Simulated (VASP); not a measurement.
# Li in VASP: notebook

Li is run at these levels: PBE; tasks: single point.

Everything below comes from runs of VASP 6.6.1. Logs are shortened: lines on timing, memory, paths and dates and some standing lists are left out, and cuts for length are marked.

### Step 1. The cell of the first run

Symmetry: Immm, No. 71, orthorhombic system. Conventional cell: a = 3.099 Å, b = 3.130 Å, c = 4.404 Å, α = 90.00°, β = 90.00°, γ = 90.00°. Within 4.1 Å of Li (site symmetry mmm) lie 12 Li at 3.10 to 3.13 Å.

This isn't the form of Li at room conditions, which is bcc.

### Step 2. Single point, PBE (xy shear strain of -1 %)

File INCAR:

```
SYSTEM = Li
ALGO     = Normal         ! electronic algorithm
EDIFF    = 1E-6           ! SCF threshold, eV
ENCUT    = 520            ! plane-wave cutoff, eV
GGA      = PE             ! functional
ISIF     = 2              ! what is computed and relaxed
ISMEAR   = -1             ! smearing method
LASPH    = .True.         ! aspherical terms in the spheres
LCHARG   = .False.        ! write CHGCAR
LREAL    = .False.        ! projectors in reciprocal space
LWAVE    = .False.        ! write WAVECAR
NBANDS   = 8              ! bands
NELM     = 60             ! most SCF steps
PREC     = Accurate       ! precision mode
SIGMA    = 0.08           ! smearing width, eV
```

File KPOINTS:

```
k-points
0
Gamma
  13 13 13
  0 0 0
```

File POSCAR:

```
Li
1.0
   -0.0110100000      2.2020000000      2.2020000000
    2.2020000000     -0.0110100000      2.2020000000
    2.1909900000      2.1909900000      0.0000000000
Li
1
Direct
    0.0000000000      0.0000000000      0.0000000000
```

Potentials or basis: VASP PAW PBE potentials, release 64 (Li_sv).

Launch:

```console
$ cat potpaw_PBE.64/Li_sv/POTCAR > POTCAR
$ mpirun -np 1 vasp_std > vasp.out
```

OUTCAR:

```text
SYSTEM = Li
   EDIFF = 1E-6
   ENCUT = 520
   GGA = PE
   ISIF = 2
   ISMEAR = -1
   LASPH = .True.
   LREAL = .False.
   NELM = 60
   PREC = Accurate

 ion  position               nearest neighbor table
   1  0.000  0.000  0.000-

  LATTYP: Found a body centered orthorhombic cell.
 ALAT       =     3.0985277730
 B/A-ratio  =     1.0100502513
 C/A-ratio  =     1.4213201632

  Lattice vectors:

 A1 = (   0.0110100000,  -2.2020000000,  -2.2020000000)
 A2 = (  -0.0110100000,   2.2020000000,  -2.2020000000)
 A3 = (   2.2020000000,  -0.0110100000,   2.2020000000)

Analysis of symmetry for initial positions (statically):
=====================================================================
 Subroutine PRICEL returns:
 Original cell was already a primitive cell.

 Routine SETGRP: Setting up the symmetry group for a
 body centered orthorhombic supercell.

 Subroutine GETGRP returns: Found  8 space group operations
 (whereof  8 operations were pure point group operations)
 out of a pool of  8 trial point group operations.

The static configuration has the point symmetry D_2h.

Analysis of symmetry for dynamics (positions and initial velocities):
=====================================================================
 Subroutine PRICEL returns:
 Original cell was already a primitive cell.

 Routine SETGRP: Setting up the symmetry group for a
 body centered orthorhombic supercell.

 Subroutine GETGRP returns: Found  8 space group operations
 (whereof  8 operations were pure point group operations)
 out of a pool of  8 trial point group operations.

The dynamic configuration has the point symmetry D_2h.

 Subroutine INISYM returns: Found  8 space group operations
 (whereof  8 operations are pure point group operations),
 and found     1 'primitive' translations

----------------------------------------------------------------------------------------

                                     Primitive cell

  volume of cell :      21.3536

  direct lattice vectors                    reciprocal lattice vectors
    -0.011010000  2.202000000  2.202000000    -0.225936620  0.225936620  0.227066303
     2.202000000 -0.011010000  2.202000000     0.225936620 -0.225936620  0.227066303
     2.190990000  2.190990000  0.000000000     0.228207340  0.228207340 -0.227066303

  length of vectors
     3.114117727  3.114117727  3.098527773     0.391987014  0.391987014  0.394609030

  position of ions in fractional coordinates (direct lattice)
     0.000000000  0.000000000  0.000000000

  ion indices of the primitive-cell ions
   primitive index   ion index
                 1           1

----------------------------------------------------------------------------------------

 KPOINTS: k-points

Automatic generation of k-mesh.
 Grid dimensions read from file:
 generate k-points for:   13   13   13

 Generating k-lattice:

  Cartesian coordinates                     Fractional coordinates (reciprocal lattice)
    -0.017379740  0.017379740  0.017466639     0.076923077  0.000000000  0.000000000
     0.017379740 -0.017379740  0.017466639     0.000000000  0.076923077  0.000000000
     0.017554411  0.017554411 -0.017466639     0.000000000  0.000000000  0.076923077

  Length of vectors
     0.030152847  0.030152847  0.030354541

  Shift w.r.t. Gamma in fractional coordinates (k-lattice)
     0.000000000  0.000000000  0.000000000

 Subroutine IBZKPT returns following result:
 ===========================================

 Found    343 irreducible k-points:

 Following reciprocal coordinates:
            Coordinates               Weight
  0.000000  0.000000  0.000000      1.000000
  0.076923 -0.000000  0.000000      4.000000
  0.153846  0.000000  0.000000      4.000000
  0.230769 -0.000000  0.000000      4.000000
  0.307692  0.000000  0.000000      4.000000
  0.384615  0.000000  0.000000      4.000000
[... 16 lines left out ...]
  0.384615  0.153846  0.000000      4.000000
  0.461538  0.153846  0.000000      4.000000
 [... further k-points ...]
   k-points           NKPTS =    343   k-points in BZ     NKDIM =    343   number of bands    NBANDS=      8
   number of dos      NEDOS =    301   number of ions     NIONS =      1
   total plane-waves  NPLWV =  13824
   dimension x,y,z NGX =    24 NGY =   24 NGZ =   24
   dimension x,y,z NGXF=    48 NGYF=   48 NGZF=   48
   ions per type =               1
   NGX,Y,Z   is equivalent  to a cutoff of  12.81, 12.81, 12.88 a.u.
   NGXF,Y,Z  is equivalent  to a cutoff of  25.62, 25.62, 25.75 a.u.
 SYSTEM =  Li
   PREC   = accura    normal or accurate (medium, high low for compatibility)
   ISTART =      0    job   : 0-new  1-cont  2-samecut
   ICHARG =      2    charge: 1-file 2-atom 10-const
   ISPIN  =      1    spin polarized calculation?
   LNONCOLLINEAR =      F non collinear calculations
   LSORBIT =      F    spin-orbit coupling
   LASPH  =      T    aspherical Exc in radial PAW
   ENCUT  =  520.0 eV  38.22 Ry    6.18 a.u.   5.79  5.79  5.76*2*pi/ulx,y,z
   NELM   =     60;   NELMIN=  2; NELMDL= -5     # of ELM steps
   EDIFF  = 0.1E-05   stopping-criterion for ELM
   LREAL  =      F    real-space projection
   EDIFFG = 0.1E-04   stopping-criterion for IOM
   NSW    =      0    number of steps for IOM
   IBRION =     -1    ionic relax: 0-MD 1-quasi-New 2-CG
   NFREE  =      0    steps in history (QN), initial steepest desc. (CG)
   ISIF   =      2    stress and relaxation
   ISYM   =      2    0-nonsym 1-usesym 2-fastsym
   POTIM  = 0.5000    time-step for ionic-motion
   TEBEG  =    0.0;   TEEND  =   0.0 temperature during run
   PSTRESS=    0.0 pullay stress
   NELECT =       3.0000    total number of electrons
   NUPDOWN=      -1.0000    fix difference up-down
   EMIN   =  10.00;   EMAX   =-10.00  energy-range for DOS
   EFERMI =   0.00;   METHOD = LEGACY
   ISMEAR =    -1;   SIGMA  =   0.08  broadening in eV -4-tet -1-fermi 0-gaus
   EFERMI_NEDOS =   21; number of points for ismear=-14 and -15
   IALGO  =     38    algorithm
   IMIX   =      4    mixing-type and parameters
     AMIX     =   0.40;   BMIX     =  1.00
     AMIX_MAG =   1.60;   BMIX_MAG =  1.00
  volume/ion in A,a.u.               =      21.35       144.10
  Fermi-wavevector in a.u.,A,eV,Ry     =   0.851056  1.608263  9.854653  0.724297
  Thomas-Fermi vector in A             =   1.967130
   LORBIT       =      0    0 simple, 1 ext, 2 COOP (PROOUT), +10 PAW based schemes
   GGA     = PE    functional components
[... 5 lines left out ...]
 non-spin polarized calculation
  energy-cutoff  :      520.00
  volume of cell :       21.35
 maximum number of plane-waves:       586
   NGX = 11   NGY = 11   NGZ = 11

 number of electron       3.0000005 magnetization

 Free energy of the ion-electron system (eV)
  ---------------------------------------------------
  ext. energy  EPLUGINS =         0.00000000
  ---------------------------------------------------
  free energy    TOTEN  =        -1.90724083 eV

  energy without entropy =       -1.89476246  energy(sigma->0) =       -1.90100165

 E-fermi :   0.5023     XC(G=0):  -6.9187

 val. band max:        0.4715250982   @ k =  -0.2308   0.0769   0.3077
 cond. band min:       0.5026345059   @ k =  -0.2308  -0.3077   0.4615
 fundamental gap:      0.0311094077
 Fermi energy:         0.5023185081

 k-point     1 :       0.0000    0.0000    0.0000
  band No.  band energies     occupation
      1     -46.1350      2.00000
      2      -3.0087      2.00000
      3      14.2087      0.00000
      4      14.3084      0.00000
      5      14.4172      0.00000
      6      17.9696      0.00000
      7      18.1170      0.00000
      8      18.2710      0.00000

 k-point     2 :       0.0769   -0.0000    0.0000
  band No.  band energies     occupation
      1     -46.1342      2.00000
      2      -2.9058      2.00000
      3      13.1369      0.00000
      4      14.0570      0.00000
      5      14.1947      0.00000
      6      17.3977      0.00000
      7      18.4588      0.00000
      8      18.6633      0.00000

 k-point     3 :       0.1538    0.0000    0.0000
  band No.  band energies     occupation
      1     -46.1320      2.00000
      2      -2.5968      2.00000
      3      10.9326      0.00000
      4      13.6159      0.00000
      5      13.7408      0.00000
      6      17.4766      0.00000
      7      19.1623      0.00000
      8      19.3351      0.00000

 k-point     4 :       0.2308   -0.0000    0.0000
  band No.  band energies     occupation
      1     -46.1288      2.00000
      2      -2.0830      2.00000
      3       8.6439      0.00000
      4      13.2032      0.00000
      5      13.3110      0.00000
      6      17.8063      0.00000
      7      18.7901      0.00000
      8      18.8908      0.00000

 k-point     5 :       0.3077    0.0000    0.0000
  band No.  band energies     occupation
      1     -46.1254      2.00000
      2      -1.3739      2.00000
      3       6.5354      0.00000
      4      12.9119      0.00000
      5      13.0014      0.00000
      6      17.7812      0.00000
      7      17.8135      0.00000
      8      17.9047      0.00000
[... 177 lines left out ...]
 k-point    22 :       0.3077    0.1538    0.0000
  band No.  band energies     occupation
      1     -46.1255      2.00000
      2      -1.4829      2.00000
      3       8.1294      0.00000
      4      11.1436      0.00000
      5      12.8744      0.00000
      6      14.4682      0.00000
      7      16.5127      0.00000
      8      21.5032      0.00000

 k-point    23 :       0.3846    0.1538    0.0000
  band No.  band energies     occupation
      1     -46.1226      2.00000
      2      -0.7023      2.00000
      3       6.1236      0.00000
      4      10.9950      0.00000
      5      11.8574      0.00000
      6      14.3543      0.00000
      7      17.9845      0.00000
      8      20.4746      0.00000

 k-point    24 :       0.4615    0.1538    0.0000
  band No.  band energies     occupation
      1     -46.1204      2.00000
      2       0.2134      1.94740
      3       4.4154      0.00000
      4      11.0047      0.00000
      5      11.0841      0.00000
      6      14.3969      0.00000
      7      19.5764      0.00000
      8      19.6062      0.00000

 [... further k-points ...]
[... 5 lines left out ...]
  --------------------------------------------------------------------------------------
  -------------------------------------------------------------------------------------
  Total       -0.0962524     -0.0962524     -0.0964710      0.0084844      0.0000000      0.0000000
  in kB       -7.2218927     -7.2218927     -7.2382974      0.6365876      0.0000000      0.0000000
  external PRESSURE =      -7.2273610 kB  Pullay stress =       0.0000000 kB

 VOLUME and BASIS-vectors are now :
 -----------------------------------------------------------------------------
  energy-cutoff  :      520.00
  volume of cell :       21.35
      direct lattice vectors                 reciprocal lattice vectors
    -0.011010000  2.202000000  2.202000000    -0.225936620  0.225936620  0.227066303
     2.202000000 -0.011010000  2.202000000     0.225936620 -0.225936620  0.227066303
     2.190990000  2.190990000  0.000000000     0.228207340  0.228207340 -0.227066303

 POSITION                                       TOTAL-FORCE (eV/Angst)
 -----------------------------------------------------------------------------------
      0.00000      0.00000      0.00000        -0.000000     -0.000000      0.000000
 -----------------------------------------------------------------------------------
    total drift:                               -0.000000      0.000000     -0.000000

  FREE ENERGIE OF THE ION-ELECTRON SYSTEM (eV)
  ---------------------------------------------------
  free  energy   TOTEN  =        -1.9072408304 eV

  energy  without entropy=       -1.8947624621  energy(sigma->0) =       -1.90100165
```

It took 15 s on 1 thread of Intel Xeon 6975P-C (Granite Rapids), shared host; peak memory 0.16 GiB.

Results:

| Item | Value |
| --- | --- |
| Free energy | -1.9072 eV |
| Band gap on the k mesh | zero (an odd number of electrons rules out a gap without spin polarisation) |

Caveat: the cell differs from its parent crystal (xy shear strain of -1 %); the cutoff is under 1.25 times the usual one of these potentials, so pressure, stress and relaxed cells hold a basis-set (Pulay) error.

### Step 3. Single point, PBE (equal xx and yy strain of -3 %)

File INCAR:

```
SYSTEM = Li
PREC = Accurate
ENCUT = 520
EDIFF = 1E-6
ISMEAR = -1
SIGMA = 0.08
LREAL = .False.
LASPH = .True.
NELM = 80
ALGO = Normal
ISIF = 2
LWAVE = .False.
LCHARG = .False.
GGA = PE
NBANDS = 8
```

File KPOINTS:

```
Automatic mesh
0
Gamma
  13 13 13
  0 0 0
```

File POSCAR:

```
Li
1.0
    0.0000000000      2.1359400000      2.2020000000
    2.1359400000      0.0000000000      2.2020000000
    2.1359400000      2.1359400000      0.0000000000
Li
1
Direct
    0.0000000000      0.0000000000      0.0000000000
```

Potentials or basis: VASP PAW PBE potentials, release 64 (Li_sv).

Launch:

```console
$ cat potpaw_PBE.64/Li_sv/POTCAR > POTCAR
$ mpirun -np 1 vasp_std > vasp.out
```

Run time: 21 s. Hardware: 1 thread of AMD EPYC 7R43 (Zen 3), shared host; peak memory 0.11 GiB.

It converged, with:

| Item | Value |
| --- | --- |
| Free energy | -1.9092 eV |
| Band gap on the k mesh | zero (an odd number of electrons rules out a gap without spin polarisation) |

Levels at points of the mesh, in eV from the Fermi level:
| k point | band 1 | band 2 | band 3 | band 4 | band 5 |
| --- | --- | --- | --- | --- | --- |
| (0.00, 0.00, 0.00) | -46.53 | -3.59 | 14.42 | 14.42 | 14.44 |

Caveat: the cell differs from its parent crystal (equal xx and yy strain of -3 %); the cutoff is under 1.25 times the usual one of these potentials, so pressure, stress and relaxed cells hold a basis-set (Pulay) error.

### Step 4. Single point, PBE (zz strain of -3 %)

File INCAR:

```
PREC = Accurate
ENCUT = 520
EDIFF = 1E-6
ISMEAR = -1
SIGMA = 0.08
LREAL = False
LASPH = True
NELM = 100
ALGO = Normal
ISIF = 2
LWAVE = False
LCHARG = True
GGA = PE
LELF = True
LVHAR = True
NBANDS = 8
```

File KPOINTS:

```
regular mesh
0
Gamma
  13 13 13
```

File POSCAR:

```
Li
1.0
    0.0000000000      2.2020000000      2.1359400000
    2.2020000000      0.0000000000      2.1359400000
    2.2020000000      2.2020000000      0.0000000000
Li
1
Direct
    0.0000000000      0.0000000000      0.0000000000
```

Launch:

```console
$ cat potpaw_PBE.64/Li_sv/POTCAR > POTCAR
$ mpirun -np 1 vasp_std > vasp.out
```

Wall time 22 s (1 thread of AMD EPYC 7R43 (Zen 3), shared host); peak memory 0.11 GiB.

Results (log left out):

* Free energy: -1.9090 eV
* Band gap on the k mesh: zero (an odd number of electrons rules out a gap without spin polarisation)

Levels at points of the mesh, in eV from the Fermi level:
```
           k point  band 1  band 2  band 3  band 4  band 5  band 6
(0.00, 0.00, 0.00)  -46.58   -3.55   14.09   14.13   14.13   17.94
```

Caveat: the cell differs from its parent crystal (zz strain of -3 %); the cutoff is under 1.25 times the usual one of these potentials, so pressure, stress and relaxed cells hold a basis-set (Pulay) error.

### Step 5. Single point, PBE (zz strain of -2 %)

File INCAR:

```
SYSTEM = Li
ALGO = Normal ; EDIFF = 1E-7
ENCUT = 520 ; GGA = PE
ISIF = 2 ; ISMEAR = -1
LASPH = .True. ; LCHARG = .True.
LELF = .True. ; LREAL = .False.
LVHAR = .True. ; LWAVE = .False.
NBANDS = 8 ; NELM = 80
PREC = Accurate ; SIGMA = 0.08
```

File KPOINTS:

```
k-points
0
Gamma
  13 13 13
  0 0 0
```

File POSCAR:

```
Li
1.0
    0.0000000000      2.2020000000      2.1579600000
    2.2020000000      0.0000000000      2.1579600000
    2.2020000000      2.2020000000      0.0000000000
Li
1
Direct
    0.0000000000      0.0000000000      0.0000000000
```

Launch:

```console
$ cat potpaw_PBE.64/Li_sv/POTCAR > POTCAR
$ mpirun -np 1 vasp_std > vasp.out
```

Wall time 22 s (1 thread of AMD EPYC 7R43 (Zen 3), shared host); peak memory 0.11 GiB.

The run converged. Its results:

```yaml
Free_energy: -1.9086 eV
Band_gap_on_the_k_mesh: zero (an odd number of electrons rules out a gap without spin polarisation)
```

Levels at points of the mesh, in eV from the Fermi level:
```csv
k point,band 1,band 2,band 3,band 4,band 5
"(0.00, 0.00, 0.00)",-46.60,-3.54,13.99,14.02,14.02
```

Caveat: the cell differs from its parent crystal (zz strain of -2 %); the cutoff is under 1.25 times the usual one of these potentials, so pressure, stress and relaxed cells hold a basis-set (Pulay) error.

### Step 6. The runs side by side

```csv
cell,gap on the mesh (eV)
"a = 3.114, b = 3.114, c = 3.099 Å, angles 60.2, 60.2, 60.3°, 1 atom",none
"a = 3.068, b = 3.068, c = 3.021 Å, angles 60.5, 60.5, 59.0°, 1 atom",none
"a = 3.068, b = 3.068, c = 3.114 Å, angles 59.5, 59.5, 61.0°, 1 atom",none
"a = 3.083, b = 3.083, c = 3.114 Å, angles 59.7, 59.7, 60.7°, 1 atom",none
```

Alike in all rows: task single point; level PBE; potentials or basis VASP PAW PBE potentials, release 64 (Li_sv); no spin polarisation; k mesh 13 × 13 × 13; cutoff (eV) 520; smearing fermi-dirac 0.08 eV.

Caveats: the cutoff is under 1.25 times the usual one of these potentials, so pressure, stress and relaxed cells hold a basis-set (Pulay) error.

Absolute energies hang on the potentials; compare differences alone.

The gap in the log of VASP goes by the Fermi energy; the results here count the filled bands.